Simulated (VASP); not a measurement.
# LaMg2: the relaxed cell at several levels

Aim: relax LaMg2 at several levels and hold each cell against experiment. The levels: PBEsol, LDA, PBE, r2SCAN and PBEsol + D3(BJ). The start is a cell from a database of measured crystal structures.

Main program and level: VASP 6.6.1; PBEsol; plane waves and PAW (La, Mg), in the first sound run; inputs show where later runs differ.

## Step 1: The starting structure

Before any relaxation, the start is as follows. The structure is cubic, space group Fd-3m (No. 227). Conventional cell: a = 8.810 Å, b = 8.810 Å, c = 8.810 Å, α = 90.00°, β = 90.00°, γ = 90.00°. La has 12 Mg at 3.65 Å and 4 La at 3.81 Å nearest. Mg has 6 Mg at 3.11 Å and 6 La at 3.65 Å nearest. Farther neighbours are not listed.

## Step 2: Relaxation with PBEsol

The start need not lie at this functional's minimum. ISIF = 3 frees volume, shape and positions, and EDIFFG sets the threshold on forces and stress at which the search stops. PBEsol restores the gradient expansion of exchange and is tuned for the cells of solids.

Contents of INCAR:

```
SYSTEM = LaMg2
PREC = Accurate
ENCUT = 520
EDIFF = 1E-06
NELM = 100
ISMEAR = -1
SIGMA = 0.05
LREAL = .FALSE.
ALGO = Normal
GGA = PS
NBANDS = 21
LASPH = .TRUE.
LORBIT = 11
LWAVE = .FALSE.
LCHARG = .FALSE.
KPAR = 2
IBRION = 2
NSW = 60
ISIF = 3
EDIFFG = -0.01
```

Contents of POSCAR:

```
LaMg2
1.0
    0.0000000000      4.4050000000      4.4050000000
    4.4050000000      0.0000000000      4.4050000000
    4.4050000000      4.4050000000      0.0000000000
La Mg
2 4
Direct
    0.7500000000      0.7500000000      0.7500000000
    0.5000000000      0.5000000000      0.5000000000
    0.1250000000      0.1250000000      0.1250000000
    0.6250000000      0.1250000000      0.1250000000
    0.1250000000      0.1250000000      0.6250000000
    0.1250000000      0.6250000000      0.1250000000
```

Contents of KPOINTS:

```
Automatic mesh
0
Gamma
5 5 5
0 0 0
```

Potentials, in the order of the species: La and Mg (PBE family, release 64).

Run with:

```bash
mpirun -np 2 vasp_std
```

Log:

```text
[banner, memory and clock lines left out]
running    2 mpi-ranks, on    1 nodes
 distrk:  each k-point on    1 cores,    2 groups
 distr:  one band on    1 cores,    1 groups

 POSCAR found type information on POSCAR LaMg
 POSCAR found :  2 types and       6 ions
|                                                                             |
|               ----> ADVICE to this user running VASP <----                  |
|                                                                             |
|     You enforced a specific xc type in the INCAR file but a different       |
|     [... a line on the potential file left out ...]
|     I HOPE YOU KNOW WHAT YOU ARE DOING!                                     |
|                                                                             |

 LDA part: xc-table for (Slater+PW92), standard interpolation
 POSCAR, INCAR and KPOINTS ok, starting setup
 FFT: planning ... GRIDC
 FFT: planning ... GRID_SOFT
 FFT: planning ... GRID
 WAVECAR not read
 entering main loop
       N       E                     dE             d eps       ncg     rms          rms(c)
DAV:   1     0.302987058792E+03    0.30299E+03   -0.10201E+04   420   0.155E+03
DAV:   2     0.479427739798E+02   -0.25504E+03   -0.24953E+03   644   0.297E+02
DAV:   3    -0.135359210041E+02   -0.61479E+02   -0.60203E+02   670   0.166E+02
DAV:   4    -0.180831157350E+02   -0.45472E+01   -0.43900E+01   840   0.438E+01
DAV:   5    -0.185374124529E+02   -0.45430E+00   -0.43621E+00   696   0.131E+01    0.340E+00
DAV:   6    -0.182694555935E+02    0.26796E+00   -0.23334E+00   840   0.873E+00    0.168E+00
DAV:   7    -0.182491972976E+02    0.20258E-01   -0.11125E-01   784   0.252E+00    0.959E-01
DAV:   8    -0.182355649106E+02    0.13632E-01   -0.31464E-02   832   0.141E+00    0.127E-01
DAV:   9    -0.182355214504E+02    0.43460E-04   -0.29496E-03   728   0.480E-01    0.541E-02
DAV:  10    -0.182355863393E+02   -0.64889E-04   -0.53697E-04   816   0.177E-01    0.285E-02
DAV:  11    -0.182355834406E+02    0.28988E-05   -0.20736E-05   712   0.370E-02    0.315E-02
DAV:  12    -0.182356450586E+02   -0.61618E-04   -0.31630E-04   576   0.109E-01    0.154E-02
DAV:  13    -0.182356509786E+02   -0.59200E-05   -0.69755E-05   832   0.510E-02    0.161E-02
DAV:  14    -0.182356527942E+02   -0.18156E-05   -0.75292E-06   648   0.192E-02    0.125E-02
DAV:  15    -0.182356545822E+02   -0.17880E-05   -0.33359E-05   672   0.401E-02    0.322E-03
DAV:  16    -0.182356548334E+02   -0.25117E-06   -0.25248E-06   504   0.129E-02
   1 F= -.18235655E+02 E0= -.18220412E+02  d E =-.182357E+02
 curvature:   0.00 expect dE= 0.000E+00 dE for cont linesearch  0.000E+00
 trial: gam= 0.00000 g(F)=  0.116E-50 g(S)=  0.727E-01 ort = 0.000E+00 (trialstep = 0.100E+01)
 search vector abs. value=  0.727E-01
 bond charge predicted
       N       E                     dE             d eps       ncg     rms          rms(c)
DAV:   1    -0.185219769649E+02   -0.28632E+00   -0.75470E+00   608   0.230E+01    0.224E+00
DAV:   2    -0.183287230535E+02    0.19325E+00   -0.80909E-01   803   0.104E+01    0.116E+00
DAV:   3    -0.182802580349E+02    0.48465E-01   -0.45502E-01   632   0.513E+00    0.309E-01
DAV:   4    -0.182761349512E+02    0.41231E-02   -0.13239E-01   792   0.284E+00    0.200E-01
DAV:   5    -0.182747389276E+02    0.13960E-02   -0.14618E-02   736   0.104E+00    0.781E-02
DAV:   6    -0.182757663758E+02   -0.10274E-02   -0.65821E-03   840   0.395E-01    0.129E-01
DAV:   7    -0.182758279071E+02   -0.61531E-04   -0.21820E-04   729   0.941E-02    0.123E-01
DAV:   8    -0.182757344230E+02    0.93484E-04   -0.84292E-04   736   0.232E-01    0.658E-02
DAV:   9    -0.182756551569E+02    0.79266E-04   -0.11432E-03   816   0.226E-01    0.249E-02
DAV:  10    -0.182756963585E+02   -0.41202E-04   -0.25322E-04   648   0.108E-01    0.435E-03
DAV:  11    -0.182757037011E+02   -0.73426E-05   -0.70655E-05   840   0.491E-02    0.306E-03
DAV:  12    -0.182757042058E+02   -0.50473E-06   -0.92351E-06   736   0.159E-02
   2 F= -.18275704E+02 E0= -.18261644E+02  d E =-.400494E-01
[...]
3 F= -.18275974E+02 E0= -.18261999E+02  d E =-.403194E-01
 curvature:  -0.55 expect dE=-0.530E-04 dE for cont linesearch -0.530E-04
 ZBRENT: interpolating
 opt :   1.0660  next Energy=   -18.276010 (dE=-0.404E-01)
 bond charge predicted
       N       E                     dE             d eps       ncg     rms          rms(c)
DAV:   1    -0.182761590645E+02   -0.18518E-03   -0.52358E-03   611   0.589E-01    0.648E-02
DAV:   2    -0.182759928416E+02    0.16622E-03   -0.85251E-04   795   0.331E-01    0.295E-02
DAV:   3    -0.182759629324E+02    0.29909E-04   -0.19756E-04   688   0.113E-01    0.639E-03
DAV:   4    -0.182759606234E+02    0.23090E-05   -0.48019E-05   816   0.524E-02    0.423E-03
DAV:   5    -0.182759594572E+02    0.11661E-05   -0.66680E-06   616   0.197E-02    0.142E-03
DAV:   6    -0.182759591667E+02    0.29051E-06   -0.11479E-06   376   0.939E-03
   4 F= -.18275959E+02 E0= -.18261969E+02  d E =-.403043E-01
 curvature:  -0.37 expect dE=-0.122E-04 dE for cont linesearch -0.122E-04
 trial: gam=-0.02078 g(F)=  0.664E-50 g(S)=  0.328E-04 ort = 0.154E-02 (trialstep = 0.101E+01)
 search vector abs. value=  0.149E-07
 reached required accuracy - stopping structural energy minimisation
```

Wall time 2.3 min (2 MPI ranks of Intel Xeon Platinum 8259CL at 2.50GHz (Skylake/Cascade Lake), shared host); peak memory 0.69 GiB.

Lines that name or quote the potential files are left out of all logs, and their timing lines are given in words.

Parts of OUTCAR (step 2):

```text
ion  position               nearest neighbor table
   1  0.750  0.750  0.750-   4 3.65   5 3.65   6 3.65   3 3.65   4 3.65   6 3.65   3 3.65   4 3.65
                             5 3.65   3 3.65   5 3.65   6 3.65
   2  0.500  0.500  0.500-   3 3.65   4 3.65   5 3.65   6 3.65   4 3.65   5 3.65   3 3.65   4 3.65
                             6 3.65   5 3.65   6 3.65   3 3.65
   3  0.125  0.125  0.125-   4 3.11   5 3.11   6 3.11   5 3.11   6 3.11   4 3.11   2 3.65   1 3.65
                             2 3.65   1 3.65   2 3.65   1 3.65
   4  0.625  0.125  0.125-   3 3.11   5 3.11   6 3.11   3 3.11   5 3.11   6 3.11   1 3.65   2 3.65
                             1 3.65   2 3.65   1 3.65   2 3.65
   5  0.125  0.125  0.625-   3 3.11   3 3.11   4 3.11   6 3.11   6 3.11   4 3.11   1 3.65   2 3.65
                             2 3.65   1 3.65   2 3.65   1 3.65
   6  0.125  0.625  0.125-   3 3.11   5 3.11   3 3.11   4 3.11   5 3.11   4 3.11   1 3.65   2 3.65
                             2 3.65   1 3.65   2 3.65   1 3.65

  LATTYP: Found a face centered cubic cell.
 ALAT       =     8.8100000000

 Subroutine GETGRP returns: Found 48 space group operations
 (whereof 24 operations were pure point group operations)

The static configuration has the point symmetry T_d .
 The point group associated with its full space group is O_h .

 Found     10 irreducible k-points:

   k-points           NKPTS =     10   k-points in BZ     NKDIM =     10   number of bands    NBANDS=     21

   dimension x,y,z NGX =    48 NGY =   48 NGZ =   48
   dimension x,y,z NGXF=    96 NGYF=   96 NGZF=   96

   ENCUT  =  520.0 eV  38.22 Ry    6.18 a.u.  11.58 11.58 11.58*2*pi/ulx,y,z

   NELECT =      30.0000    total number of electrons

 k-points in reciprocal lattice and weights: Automatic mesh
   0.00000000  0.00000000  0.00000000       0.008
   0.20000000  0.00000000  0.00000000       0.064
   0.40000000  0.00000000  0.00000000       0.064
   0.20000000  0.20000000  0.00000000       0.048
   0.40000000  0.20000000  0.00000000       0.192
  -0.40000000  0.20000000  0.00000000       0.192
  -0.20000000  0.20000000  0.00000000       0.096
   0.40000000  0.40000000  0.00000000       0.048
  -0.40000000  0.40000000  0.00000000       0.096
  -0.40000000  0.40000000  0.20000000       0.192

 average (electrostatic) potential at core
       1 -99.4812       2 -99.4812       3 -36.0381       4 -36.0381       5 -36.0381
       6 -36.0381

 E-fermi :   4.8278

 k-point     1 :       0.0000    0.0000    0.0000
  band No.  band energies     occupation
    ...
     14       3.9861      2.00000
     15       3.9861      2.00000
     16       4.2980      1.99995
     17       4.2980      1.99995
     18       4.2980      1.99995
     19       6.1287      0.00000
     20       6.5255      0.00000
     21       6.5276      0.00000

 k-point     2 :       0.2000    0.0000    0.0000
  band No.  band energies     occupation
    ...
     13       3.8172      2.00000
     14       4.3427      1.99988
     15       4.3427      1.99988
     16       4.7140      1.81353
     17       4.7140      1.81353
     18       5.2504      0.00043
     19       6.3471      0.00000
     20       6.4106      0.00000
     21       6.4106      0.00000

 k-point     3 :       0.4000    0.0000    0.0000
  band No.  band energies     occupation
    ...
     11       3.0856      2.00000
     12       3.0856      2.00000
     13       3.7943      2.00000
     14       4.4913      1.99761
     15       4.4913      1.99761
     16       5.1692      0.00216
     17       5.4127      0.00002
     18       5.4127      0.00002
     19       6.3166      0.00000
     20       6.3166      0.00000
    ...

  Total       -0.0368652     -0.0368652     -0.0368652      0.0000000      0.0000000      0.0000000
  in kB       -0.3614079     -0.3614079     -0.3614079      0.0000000      0.0000000      0.0000000
  external PRESSURE =      -0.3614079 kB  Pullay stress =       0.0000000 kB

  energy-cutoff  :      520.00
  volume of cell :      163.43
      direct lattice vectors                 reciprocal lattice vectors
    -0.000000000  4.339434254  4.339434254    -0.115222393  0.115222393  0.115222393
     4.339434254 -0.000000000  4.339434254     0.115222393 -0.115222393  0.115222393
     4.339434254  4.339434254 -0.000000000     0.115222393  0.115222393 -0.115222393

 POSITION                                       TOTAL-FORCE (eV/Angst)
 -----------------------------------------------------------------------------------
      6.50915      6.50915      6.50915        -0.000000     -0.000000     -0.000000
      4.33943      4.33943      4.33943         0.000000      0.000000      0.000000
      1.08486      1.08486      1.08486         0.000000     -0.000000     -0.000000
      1.08486      3.25458      3.25458         0.000000     -0.000000     -0.000000
      3.25458      3.25458      1.08486         0.000000     -0.000000     -0.000000
      3.25458      1.08486      3.25458         0.000000     -0.000000     -0.000000
 -----------------------------------------------------------------------------------
    total drift:                               -0.000000     -0.000000     -0.000000

  FREE ENERGIE OF THE ION-ELECTRON SYSTEM (eV)
  ---------------------------------------------------
  free  energy   TOTEN  =       -18.2759591667 eV

  energy  without entropy=      -18.2479783228  energy(sigma->0) =      -18.26196874

 reached required accuracy - stopping structural energy minimisation

 total charge
# of ion       s       p       d       f       tot
--------------------------------------------------
    1        2.067   5.574   0.801   0.080   8.522
    2        2.067   5.574   0.801   0.080   8.522
    3        0.223   0.140   0.010   0.000   0.372
    4        0.223   0.140   0.010   0.000   0.372
    5        0.223   0.140   0.010   0.000   0.372
    6        0.223   0.140   0.010   0.000   0.372
--------------------------------------------------
tot          5.025  11.706   1.641   0.161  18.533

[... 3 further parts left out ...]
```

CONTCAR:

```
LaMg2
   1.00000000000000
    -0.0000000000000000    4.3394342538559760    4.3394342538559760
     4.3394342538559760   -0.0000000000000000    4.3394342538559760
     4.3394342538559760    4.3394342538559760   -0.0000000000000000
  La              Mg
     2     4
Direct
     0.7500000000000000    0.7500000000000000    0.7500000000000000
     0.5000000000000000    0.5000000000000000    0.5000000000000000
     0.1250000000000000    0.1250000000000000    0.1250000000000000
     0.6250000000000000    0.1250000000000000    0.1250000000000000
     0.1250000000000000    0.1250000000000000    0.6250000000000000
     0.1250000000000000    0.6250000000000000    0.1250000000000000
```

The k-mesh is coarse for a metal. The PAW data sets were made with PBE, which is usual practice but a small mismatch for other functionals. The run keeps the 48 symmetry operations of its start, so it cannot find a distortion of lower symmetry.

Relaxation path:

| step | energy less that of the first step (eV) | largest force (eV/Å) | pressure (GPa) | volume (Å³) |
| --- | --- | --- | --- | --- |
| 1 | 0.0000 | 0.0000 | -1.63 | 170.95 |
| 2 | -0.0400 | 0.0000 | -0.15 | 163.89 |
| 3 | -0.0403 | 0.0000 | 0.06 | 163.24 |
| 4 | -0.0403 | 0.0000 | -0.04 | 163.43 |

| conventional cell, symmetrised | before | after | change |
| --- | --- | --- | --- |
| a (Å) | 8.810 | 8.679 | -1.5 % |
| b (Å) | 8.810 | 8.679 | -1.5 % |
| c (Å) | 8.810 | 8.679 | -1.5 % |
| volume (Å³/atom) | 28.49 | 27.24 | -4.4 % |

Final coordinates:

```xyz
6
Lattice="0.0000 4.3394 4.3394 4.3394 0.0000 4.3394 4.3394 4.3394 0.0000" Properties=species:S:1:pos:R:3 pbc="T T T"
La    6.5092    6.5092    6.5092
La    4.3394    4.3394    4.3394
Mg    1.0849    1.0849    1.0849
Mg    1.0849    3.2546    3.2546
Mg    3.2546    3.2546    1.0849
Mg    3.2546    1.0849    3.2546
```

This step gave:

```
electrons                       : 30
bands                           : 21
irreducible k-points            : 10
symmetry operations             : 48
free energy (TOTEN)             : -18.28 eV
energy at zero smearing         : -18.26 eV
Fermi energy                    : 4.828 eV
pressure                        : -0.03614 GPa
metallic                        : yes
SCF cycles over all ionic steps : 41
```

It ends with forces that vanish by symmetry and a pressure of -0.04 GPa. The volume lies -4.4 % from that of the database's start, which holds the thermal and zero-point expansion of its experiment. The conventional cell has a = 8.679 Å.

(Part 1 of 3 ends here.)

[Lines on the potential files, build, host, timing and source positions are cut from VASP's logs without a mark.]

[Logs are printed without paths, hosts, clocks, repeated set-up lines and the standing remarks that a program may print on its own settings, such as how far it seeks lower states.]

[Hosts, paths, dates, database ids (printed as entryN), source tags and the programs' standing remarks are cut or masked in the printed files.]

[A measured line is paired with the nearest computed mode of its activity, which favours agreement.]

[In band tables of VASP the shares of atoms and orbitals are scaled to a sum of 1 inside the atoms' spheres.]
